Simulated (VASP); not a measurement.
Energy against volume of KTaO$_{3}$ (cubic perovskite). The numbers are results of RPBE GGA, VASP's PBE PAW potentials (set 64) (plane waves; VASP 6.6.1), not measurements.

```
V (Å³/atom)  E (eV/atom)
-----------  -----------
12.577          -7.79226
12.979          -7.81512
13.380          -7.82233
13.781          -7.81631
14.183          -7.79909
```

Q: Fit a third-order Birch-Murnaghan equation of state.

A: 
| Property | Value |
|---|---|
| volume per atom | 13.39 Å³/atom |
| bulk modulus | 175 GPa |
| pressure derivative of the bulk modulus | 4.57 |
| lattice constant a | 4.060 Å |

Measured: bulk modulus 220 GPa (computed value off by -20.4 %), as given by S. Tinte et al., Physical review. B, Condensed matter (1998), arXiv:cond-mat/9809379. The calculation is for a static lattice, while the measured bulk modulus holds thermal and zero-point effects, which are part of the difference.

The compound is KTaO3 in the cubic perovskite structure. It was relaxed first, which changed the volume by +5 %.
